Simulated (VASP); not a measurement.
# A vacancy on the Sb site in Ge2Sb2Te5, part 7 of 9

Wanted: what a vacancy on the Sb site costs in Ge2Sb2Te5 and how the lattice relaxes round it. The start is a computed cell from the Materials Project.

VASP 6.6.1, plane waves and PAW; the level of theory is named at each step.

So far. Step 6 (Relaxing the defect, spin collinear, charge 0): Levels at the Fermi energy are partly filled: the carrier is shared among close levels or spread over a band.

### 7. The defect cell, charge 1

This step: PBE; plane waves and PAW (Te, Sb, Ge) (VASP 6.6.1).

This cell carries charge +1, set by NELECT and balanced by a uniform background.

The input, INCAR:

```
SYSTEM = Ge8Sb7Te20
PREC = Normal
ENCUT = 300
EDIFF = 1E-05
NELM = 120
ISMEAR = 0
SIGMA = 0.05
LREAL = Auto
ALGO = Fast
GGA = PE
NELECT = 186
NBANDS = 120
LORBIT = 11
LWAVE = True
LCHARG = .FALSE.
NCORE = 4
LASPH = .TRUE.
IBRION = 2
NSW = 50
ISIF = 2
EDIFFG = -0.03
POTIM = 0.4
MAXMIX = 40
ISYM = 0
```

The input, POSCAR:

```
Ge8Sb7Te20
1.0
    8.5934769816      0.0000000000      0.0000000000
   -4.2967384908      7.4421693730      0.0000000000
    0.0000000000      0.0000000000     17.4865060349
Te Sb Ge
20 7 8
Direct
    0.3361957800      0.1699786800      0.4081915100
    0.3333333300      0.6666666700      0.4076246100
    0.8326300900      0.1690092000      0.4082500800
    0.8344174400      0.6667812400      0.4085625600
    0.1666666700      0.3333333300      0.5923753900
    0.1666666700      0.8333333300      0.5923753900
    0.6666666700      0.3333333300      0.5923753900
    0.6666666700      0.8333333300      0.5923753900
    0.1533945600      0.3257185600      0.1943519200
    0.1656234000      0.8341945500      0.1950246000
    0.6666666700      0.3333333300      0.1946517600
    0.6751014800      0.8359402500      0.1957893200
    0.3333333300      0.1666666700      0.8053482400
    0.3333333300      0.6666666700      0.8053482400
    0.8333333300      0.1666666700      0.8053482400
    0.8333333300      0.6666666700      0.8053482400
    0.0000000000      0.0000000000      0.0000000000
    0.0000000000      0.5000000000      0.0000000000
    0.5000000000      0.0000000000      0.0000000000
    0.5000000000      0.5000000000      0.0000000000
    0.0000000000      0.5000000000      0.3115671300
    0.5000000000      0.0000000000      0.3115671300
    0.5000000000      0.5000000000      0.3115671300
    0.0000000000      0.0000000000      0.6884328700
    0.0000000000      0.5000000000      0.6884328700
    0.5000000000      0.0000000000      0.6884328700
    0.5000000000      0.5000000000      0.6884328700
    0.3333333300      0.1666666700      0.0997400300
    0.3333333300      0.6666666700      0.0997400300
    0.8333333300      0.1666666700      0.0997400300
    0.8333333300      0.6666666700      0.0997400300
    0.1666666700      0.3333333300      0.9002599700
    0.1666666700      0.8333333300      0.9002599700
    0.6666666700      0.3333333300      0.9002599700
    0.6666666700      0.8333333300      0.9002599700
```

The input, KPOINTS:

```
Automatic mesh
0
Gamma
2 2 1
0 0 0
```

Potentials, in the order of the species: Te, Sb and Ge (PBE family, release 64).

On the command line:

```sh
mpirun -np 4 vasp_std
```

The log of the run:

```text
[... set-up lines as in an earlier step ...]
 entering main loop
       N       E                     dE             d eps       ncg     rms          rms(c)
DAV:   1     0.670617554111E+03    0.67062E+03   -0.47718E+04   960   0.797E+02
DAV:   2    -0.645768748164E+02   -0.73519E+03   -0.70578E+03  1136   0.158E+02
DAV:   3    -0.133604773064E+03   -0.69028E+02   -0.67226E+02  1144   0.496E+01
DAV:   4    -0.136124419334E+03   -0.25196E+01   -0.24858E+01  1280   0.987E+00
DAV:   5    -0.136196215628E+03   -0.71796E-01   -0.71592E-01  1240   0.168E+00BRMIX: very serious problems
 the old and the new charge density differ
 old charge density:   187.00000 new  186.00000
    0.200E+01
RMM:   6    -0.135385340812E+03    0.81087E+00   -0.22042E+00   960   0.197E+00    0.127E+01
RMM:   7    -0.136419275206E+03   -0.10339E+01   -0.18974E+00   961   0.186E+00    0.492E+00
RMM:   8    -0.135418922323E+03    0.10004E+01   -0.83972E-01   961   0.128E+00    0.182E+00
RMM:   9    -0.135314011092E+03    0.10491E+00   -0.15878E-01   978   0.640E-01    0.102E+00
RMM:  10    -0.135287313987E+03    0.26697E-01   -0.48149E-02   972   0.361E-01    0.595E-01
RMM:  11    -0.135282668470E+03    0.46455E-02   -0.14771E-02   986   0.217E-01    0.345E-01
RMM:  12    -0.135282802182E+03   -0.13371E-03   -0.50006E-03  1011   0.120E-01    0.140E-01
RMM:  13    -0.135282710939E+03    0.91243E-04   -0.12462E-03  1081   0.606E-02    0.718E-02
RMM:  14    -0.135282696373E+03    0.14567E-04   -0.35352E-04   970   0.314E-02    0.419E-02
RMM:  15    -0.135282663005E+03    0.33367E-04   -0.89214E-05   869   0.172E-02    0.164E-02
RMM:  16    -0.135282659649E+03    0.33562E-05   -0.22352E-05   632   0.940E-03
   1 F= -.13528266E+03 E0= -.13526891E+03  d E =-.135283E+03
 curvature:   0.00 expect dE= 0.000E+00 dE for cont linesearch  0.000E+00
 trial: gam= 0.00000 g(F)=  0.119E+00 g(S)=  0.000E+00 ort = 0.000E+00 (trialstep = 0.100E+01)
 search vector abs. value=  0.119E+00
 bond charge predicted
       N       E                     dE             d eps       ncg     rms          rms(c)
DAV:   1    -0.135388315058E+03   -0.10565E+00   -0.16207E+00  1152   0.255E+00    0.735E-01
RMM:   2    -0.135397734125E+03   -0.94191E-02   -0.10402E-01   960   0.636E-01    0.328E-01
RMM:   3    -0.135396811026E+03    0.92310E-03   -0.16713E-02   989   0.258E-01    0.111E-01
RMM:   4    -0.135397001753E+03   -0.19073E-03   -0.32489E-03  1070   0.113E-01    0.663E-02
RMM:   5    -0.135397038592E+03   -0.36839E-04   -0.66742E-04   996   0.554E-02    0.437E-02
RMM:   6    -0.135397021091E+03    0.17500E-04   -0.18319E-04  1027   0.285E-02    0.162E-02
RMM:   7    -0.135397024926E+03   -0.38346E-05   -0.40597E-05   712   0.128E-02
   2 F= -.13539702E+03 E0= -.13538343E+03  d E =-.114365E+00
[... from here on, the cycles between the ionic steps are left out ...]
   3 F= -.13564517E+03 E0= -.13563437E+03  d E =-.362508E+00
   4 F= -.13545359E+03 E0= -.13543977E+03  d E =-.170934E+00
   5 F= -.13569678E+03 E0= -.13568813E+03  d E =-.414119E+00
   6 F= -.13576068E+03 E0= -.13575107E+03  d E =-.639018E-01
   7 F= -.13578865E+03 E0= -.13577637E+03  d E =-.918706E-01
   8 F= -.13583139E+03 E0= -.13581866E+03  d E =-.427389E-01
   9 F= -.13585022E+03 E0= -.13583712E+03  d E =-.615740E-01
  10 F= -.13589547E+03 E0= -.13588218E+03  d E =-.452459E-01
  11 F= -.13591074E+03 E0= -.13589732E+03  d E =-.605157E-01
  12 F= -.13593868E+03 E0= -.13592474E+03  d E =-.279378E-01
  13 F= -.13593956E+03 E0= -.13592553E+03  d E =-.288207E-01
  14 F= -.13595307E+03 E0= -.13593898E+03  d E =-.135150E-01
  15 F= -.13595613E+03 E0= -.13594200E+03  d E =-.165673E-01
  16 F= -.13596941E+03 E0= -.13595529E+03  d E =-.132807E-01
  17 F= -.13597397E+03 E0= -.13595985E+03  d E =-.178465E-01
  18 F= -.13597452E+03 E0= -.13596039E+03  d E =-.183908E-01
  19 F= -.13598056E+03 E0= -.13596629E+03  d E =-.604601E-02
  20 F= -.13598107E+03 E0= -.13596676E+03  d E =-.654929E-02
  21 F= -.13598592E+03 E0= -.13597161E+03  d E =-.485506E-02
  22 F= -.13598656E+03 E0= -.13597226E+03  d E =-.549681E-02
  23 F= -.13599030E+03 E0= -.13597604E+03  d E =-.373219E-02
  24 F= -.13599028E+03 E0= -.13597603E+03  d E =-.371148E-02
  25 F= -.13599163E+03 E0= -.13597741E+03  d E =-.135401E-02
  26 F= -.13599205E+03 E0= -.13597785E+03  d E =-.177008E-02
  27 F= -.13599345E+03 E0= -.13597929E+03  d E =-.139958E-02
  28 F= -.13599364E+03 E0= -.13597950E+03  d E =-.159914E-02
  29 F= -.13599366E+03 E0= -.13597954E+03  d E =-.161260E-02
  30 F= -.13599370E+03 E0= -.13597957E+03  d E =-.165287E-02
  31 F= -.13599450E+03 E0= -.13598042E+03  d E =-.799808E-03
  32 F= -.13599488E+03 E0= -.13598085E+03  d E =-.118552E-02
  33 F= -.13599502E+03 E0= -.13598107E+03  d E =-.131857E-02
  34 F= -.13599608E+03 E0= -.13598228E+03  d E =-.106656E-02
  35 F= -.13599641E+03 E0= -.13598269E+03  d E =-.138941E-02
  36 F= -.13599619E+03 E0= -.13598267E+03  d E =-.116898E-02
  37 F= -.13599645E+03 E0= -.13598279E+03  d E =-.142952E-02
 curvature:  -1.55 expect dE=-0.804E-03 dE for cont linesearch -0.138E-05
 trial: gam= 0.50879 g(F)=  0.519E-03 g(S)=  0.000E+00 ort = 0.382E-04 (trialstep = 0.327E+01)
 search vector abs. value=  0.981E-03
 bond charge predicted
       N       E                     dE             d eps       ncg     rms          rms(c)
DAV:   1    -0.135996908913E+03   -0.46431E-03   -0.14089E-01   960   0.749E-01    0.156E-01
RMM:   2    -0.135998252076E+03   -0.13432E-02   -0.11095E-02   960   0.199E-01    0.246E-01
RMM:   3    -0.135997599306E+03    0.65277E-03   -0.28865E-03   960   0.108E-01    0.749E-02
RMM:   4    -0.135997637135E+03   -0.37829E-04   -0.41343E-04  1009   0.408E-02    0.631E-02
RMM:   5    -0.135997634896E+03    0.22393E-05   -0.64514E-05   868   0.176E-02
  38 F= -.13599763E+03 E0= -.13598403E+03  d E =-.118816E-02
 trial-energy change:   -0.001188  1 .order   -0.001263   -0.001759   -0.000766
 step:   5.7848(harm=  5.7848)  dis= 0.00976  next Energy=  -135.998005 (dE=-0.156E-02)
 reached required accuracy - stopping structural energy minimisation
 writing wavefunctions
```

Elapsed: 6.4 min, on 4 MPI ranks of Intel Xeon 6975P-C (Granite Rapids), shared host; peak memory 0.8 GiB.

From OUTCAR (step 7):

```text
NELECT = 186

 ion  position               nearest neighbor table
   1  0.336  0.170  0.408-  23 2.98  22 3.00
   2  0.333  0.667  0.408-  21 3.00  22 3.00  23 3.00
   3  0.833  0.169  0.408-  21 2.99  22 3.00
   4  0.834  0.667  0.409-  21 3.00  23 3.01
   5  0.167  0.333  0.592-  27 3.00  24 3.00  25 3.00
   6  0.167  0.833  0.592-  26 3.00  25 3.00  24 3.00
   7  0.667  0.333  0.592-  25 3.00  26 3.00  27 3.00
   8  0.667  0.833  0.592-  24 3.00  27 3.00  26 3.00
   9  0.153  0.326  0.194-  30 2.90  28 3.02  29 3.03  21 3.19  23 3.29
  10  0.166  0.834  0.195-  31 2.98  28 2.98  29 3.00  21 3.22  22 3.22
  11  0.667  0.333  0.195-  30 2.98  28 2.98  31 2.98  21 3.21  22 3.21  23 3.21
  12  0.675  0.836  0.196-  31 2.96  30 2.98  29 3.05  23 3.22  22 3.24
  13  0.333  0.167  0.805-  32 2.98  34 2.98  33 2.98  24 3.21  27 3.21  26 3.21
  14  0.333  0.667  0.805-  33 2.98  35 2.98  32 2.98  25 3.21  26 3.21  27 3.21
  15  0.833  0.167  0.805-  34 2.98  32 2.98  35 2.98  26 3.21  25 3.21  24 3.21
  16  0.833  0.667  0.805-  35 2.98  33 2.98  34 2.98  27 3.21  24 3.21  25 3.21
  17  0.000  0.000  0.000-  28 3.03  35 3.03  32 3.03  31 3.03  33 3.03  30 3.03
  18  0.000  0.500  0.000-  29 3.03  34 3.03  33 3.03  30 3.03  31 3.03  32 3.03
  19  0.500  0.000  0.000-  30 3.03  33 3.03  29 3.03  34 3.03  28 3.03  35 3.03
  20  0.500  0.500  0.000-  31 3.03  32 3.03  28 3.03  35 3.03  34 3.03  29 3.03
  21  0.000  0.500  0.312-   3 2.99   2 3.00   4 3.00   9 3.19  11 3.21  10 3.22
  22  0.500  0.000  0.312-   2 3.00   3 3.00   1 3.00  11 3.21  10 3.22  12 3.24
  23  0.500  0.500  0.312-   1 2.98   2 3.00   4 3.01  11 3.21  12 3.22   9 3.29
  24  0.000  0.000  0.688-   8 3.00   5 3.00   6 3.00  13 3.21  16 3.21  15 3.21
  25  0.000  0.500  0.688-   7 3.00   6 3.00   5 3.00  14 3.21  15 3.21  16 3.21
[...]
34  0.667  0.333  0.900-  15 2.98  13 2.98  16 2.98  18 3.03  19 3.03  20 3.03
  35  0.667  0.833  0.900-  16 2.98  14 2.98  15 2.98  17 3.03  20 3.03  19 3.03

 E-fermi :   4.8786

 k-point     1 :       0.0000    0.0000    0.0000
  band No.  band energies     occupation
    ...
     90       4.4777      2.00000
     91       4.4790      2.00000
     92       4.7326      1.99996
     93       4.8250      1.87092
     94       4.8258      1.86487
     95       5.2525      0.00000
     96       5.9591      0.00000
     97       6.0035      0.00000
     98       6.0054      0.00000
     99       6.0519      0.00000
    ...

  Total      -20.0398134    -19.9668403    -16.2638777      0.0144115     -0.0022292     -0.0003708
  in kB      -28.7099705    -28.6054258    -23.3003890      0.0206466     -0.0031936     -0.0005312
  external PRESSURE =     -26.8719284 kB  Pullay stress =       0.0000000 kB

 POSITION                                       TOTAL-FORCE (eV/Angst)
 -----------------------------------------------------------------------------------
      2.09658      1.21327      7.35291         0.000518      0.002071      0.017082
     -0.00259      4.96250      7.40670         0.006954      0.001622     -0.013131
      6.49679      1.21028      7.35759        -0.013866      0.006406      0.009146
      4.29703      5.02650      7.34944         0.000032     -0.010198      0.018632
     -0.00040      2.51139     10.17839        -0.007879      0.004593     -0.010903
     -2.12205      6.18956     10.17783        -0.004125      0.000919     -0.001016
      4.29631      2.48330     10.15762         0.001064     -0.009669     -0.014361
      2.12072      6.18823     10.17830        -0.005205     -0.003462     -0.005344
     -0.00076      2.52983      3.33320         0.002585     -0.003626      0.002644
     -2.10419      6.17564      3.33280        -0.000743      0.002297      0.007929
      4.29484      2.47862      3.40101         0.001848      0.002334      0.011055
      2.10295      6.17676      3.33412         0.000849     -0.001217      0.008944
      2.11789      1.22578     13.89211         0.002143     -0.002383      0.010688
     -0.00177      4.96301     13.93029         0.001699     -0.001859     -0.019346
      6.47471      1.22626     13.89273        -0.000661     -0.002249      0.007056
      4.29510      4.99383     13.89231        -0.001026      0.005093      0.008567
      4.29436      7.44107     17.28631         0.002921      0.005164      0.015490
      6.43744      3.71788     17.30174        -0.009327     -0.000531      0.000887
      4.29348      0.00527     17.30131         0.009052      0.006710     -0.005515
      2.15697      3.71930     17.30122        -0.000332     -0.007302      0.001267
      6.36121      3.67105      5.86145         0.006089      0.004728     -0.020283
      4.29573      0.09814      5.86026         0.001731     -0.008626     -0.010685
      2.23178      3.67590      5.85971        -0.002032      0.001356     -0.014953
      8.59276      0.00047     11.90311         0.004348     -0.004566      0.023278
[...]
-----------------------------------------------------------------------------------
    total drift:                                0.008271     -0.021325     -0.107780

  FREE ENERGIE OF THE ION-ELECTRON SYSTEM (eV)
  ---------------------------------------------------
  free  energy   TOTEN  =      -135.9976348957 eV

  energy  without entropy=     -135.9704311433  energy(sigma->0) =     -135.98403302

[... 6 parts as in an earlier step ...]

[... 6 further parts left out ...]
```

The steps of the relaxation (22 of 38):

```tsv
step	energy less that of the first step (eV)	largest force (eV/Å)
1	0.0000	0.7156
3	-0.3625	0.3649
5	-0.4141	0.3211
6	-0.4780	0.2065
8	-0.5487	0.2101
10	-0.6128	0.1893
12	-0.6560	0.1000
13	-0.6569	0.1232
15	-0.6735	0.1317
17	-0.6913	0.1306
19	-0.6979	0.0775
20	-0.6984	0.0934
22	-0.7039	0.0863
24	-0.7076	0.0496
26	-0.7094	0.0411
27	-0.7108	0.0366
29	-0.7110	0.0527
31	-0.7118	0.0358
33	-0.7124	0.0372
34	-0.7134	0.0344
36	-0.7135	0.0617
38	-0.7150	0.0241
```

The atoms that moved most (Å):

```tsv
atom	dx	dy	dz	length
Sb21	-0.084	-0.050	0.413	0.425
Sb22	-0.001	0.098	0.412	0.424
Sb23	0.083	-0.045	0.411	0.422
Te2	-0.003	0.001	0.279	0.279
Te3	0.068	-0.048	0.219	0.234
Te1	-0.062	-0.052	0.215	0.230
Te4	-0.009	0.064	0.205	0.215
Te7	0.000	0.003	-0.201	0.201
```

The relaxed structure:

```cif
data_structure
_symmetry_space_group_name_H-M 'P 1'
_symmetry_Int_Tables_number 1
_cell_length_a 8.5935
_cell_length_b 8.5935
_cell_length_c 17.4865
_cell_angle_alpha 90.000
_cell_angle_beta 90.000
_cell_angle_gamma 120.000
_cell_volume 1118.33
loop_
_atom_site_label
_atom_site_type_symbol
_atom_site_fract_x
_atom_site_fract_y
_atom_site_fract_z
_atom_site_occupancy
Te1 Te 0.32549 0.16303 0.42049 1
Te2 Te 0.33310 0.66681 0.42357 1
Te3 Te 0.83733 0.16262 0.42076 1
Te4 Te 0.83774 0.67541 0.42029 1
Te5 Te 0.16868 0.33745 0.58207 1
Te6 Te 0.16891 0.83169 0.58204 1
Te7 Te 0.66679 0.33368 0.58088 1
Te8 Te 0.66254 0.83151 0.58207 1
Te9 Te 0.16988 0.33993 0.19062 1
Te10 Te 0.17005 0.82982 0.19059 1
Te11 Te 0.66630 0.33305 0.19449 1
Te12 Te 0.65970 0.82997 0.19067 1
Te13 Te 0.32881 0.16471 0.79445 1
Te14 Te 0.33323 0.66688 0.79663 1
Te15 Te 0.83583 0.16477 0.79448 1
Te16 Te 0.83532 0.67102 0.79446 1
Te17 Te 0.99965 0.99985 0.98855 1
Te18 Te 0.99889 0.49957 0.98943 1
Te19 Te 0.49997 0.00071 0.98941 1
Te20 Te 0.50088 0.49976 0.98940 1
Sb21 Sb 0.98688 0.49328 0.33520 1
Sb22 Sb 0.50648 0.01319 0.33513 1
Sb23 Sb 0.50667 0.49393 0.33510 1
Sb24 Sb 0.99995 0.00006 0.68070 1
Sb25 Sb 0.99712 0.49870 0.68308 1
Sb26 Sb 0.50173 0.00340 0.68313 1
Sb27 Sb 0.50115 0.49831 0.68297 1
Ge28 Ge 0.32869 0.16407 0.10952 1
Ge29 Ge 0.33332 0.66657 0.10582 1
Ge30 Ge 0.83527 0.16425 0.10968 1
Ge31 Ge 0.83520 0.67085 0.10974 1
Ge32 Ge 0.16836 0.33691 0.90243 1
Ge33 Ge 0.16777 0.83124 0.90210 1
Ge34 Ge 0.66662 0.33301 0.89956 1
Ge35 Ge 0.66309 0.83164 0.90225 1
```

Numbers from this step:

* electronic cycles: 251
* electrons: 186
* free energy (TOTEN): -135.9976 eV
* energy at zero smearing: -135.9840 eV
* Fermi energy: 4.879 eV

The run ended after 38 ionic steps, 0.715 eV below its first step, once the forces on the free atoms met EDIFFG = -0.03.

Atoms far from the defect moved by 0.11 Å (root mean square), as when the host itself distorts or a large defect strains so small a cell. In the first case part of the gain is the host's and not the defect's.

The 6 first neighbours (Te) lie 3.11 Å from the site on average (3.00 to 3.21) in the perfect crystal and 3.19 Å on average after the relaxation (+2.7 %).

Levels at the Fermi energy are partly filled: the carrier is shared among close levels or spread over a band.

(Continued in part 8 of 9.)

[Lines on the potential files, build, host, timing and source positions are cut from VASP's logs without a mark.]

[Logs are printed without paths, hosts, clocks, repeated set-up lines and the standing remarks that a program may print on its own settings, such as how far it seeks lower states.]

[Hosts, paths, dates, database ids (printed as entryN), source tags and the programs' standing remarks are cut or masked in the printed files.]

[In band tables of VASP the shares of atoms and orbitals are scaled to a sum of 1 inside the atoms' spheres.]

[Runs that stopped without an error message from VASP are left out.]
